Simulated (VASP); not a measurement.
A run of VASP 6.6.1:

File INCAR:

```
ALGO = Normal ; EDIFF = 1E-7
ENCUT = 520 ; GGA = PE
ISIF = 2 ; ISMEAR = -1
LASPH = T ; LCHARG = F
LREAL = F ; LWAVE = F
NBANDS = 36 ; NELM = 60
PREC = Accurate ; SIGMA = 0.05
```

Contents of KPOINTS:

```
k-points
0
Gamma
  7 7 7
```

The input POSCAR:

```
LiAg2F4
1.0
   -2.5993410000      2.5993410000      4.9751830000
    2.5993410000     -2.5993410000      4.9751830000
    2.5993410000      2.5993410000     -4.9751830000
Ag F Li
2 4 1
Direct
    0.5000000000      0.5000000000      0.0000000000
    0.2500000000      0.7500000000      0.5000000000
    0.2754600000      0.3515270000      0.4554720000
    0.1800120000      0.7245400000      0.0760670000
    0.8960550000      0.8199880000      0.5445280000
    0.6484730000      0.1039450000      0.9239330000
    0.0000000000      0.0000000000      0.0000000000
```

Potentials or basis: VASP PAW PBE potentials, release 64 (Ag, F, Li_sv).

Run with:

```console
$ cat potpaw_PBE.64/Ag/POTCAR potpaw_PBE.64/F/POTCAR potpaw_PBE.64/Li_sv/POTCAR > POTCAR
$ mpirun -np 1 vasp_std > vasp.out
```

Hardware: 1 thread of Intel(R) Xeon(R) Platinum 8559C (Emerald Rapids), with other jobs on the host.

Estimate the wall time of this run.

Run time: 4.2 min on 1 thread of Intel(R) Xeon(R) Platinum 8559C (Emerald Rapids), on a shared host, peak memory 0.44 GiB. Counts: scf iterations 18, k points 52.
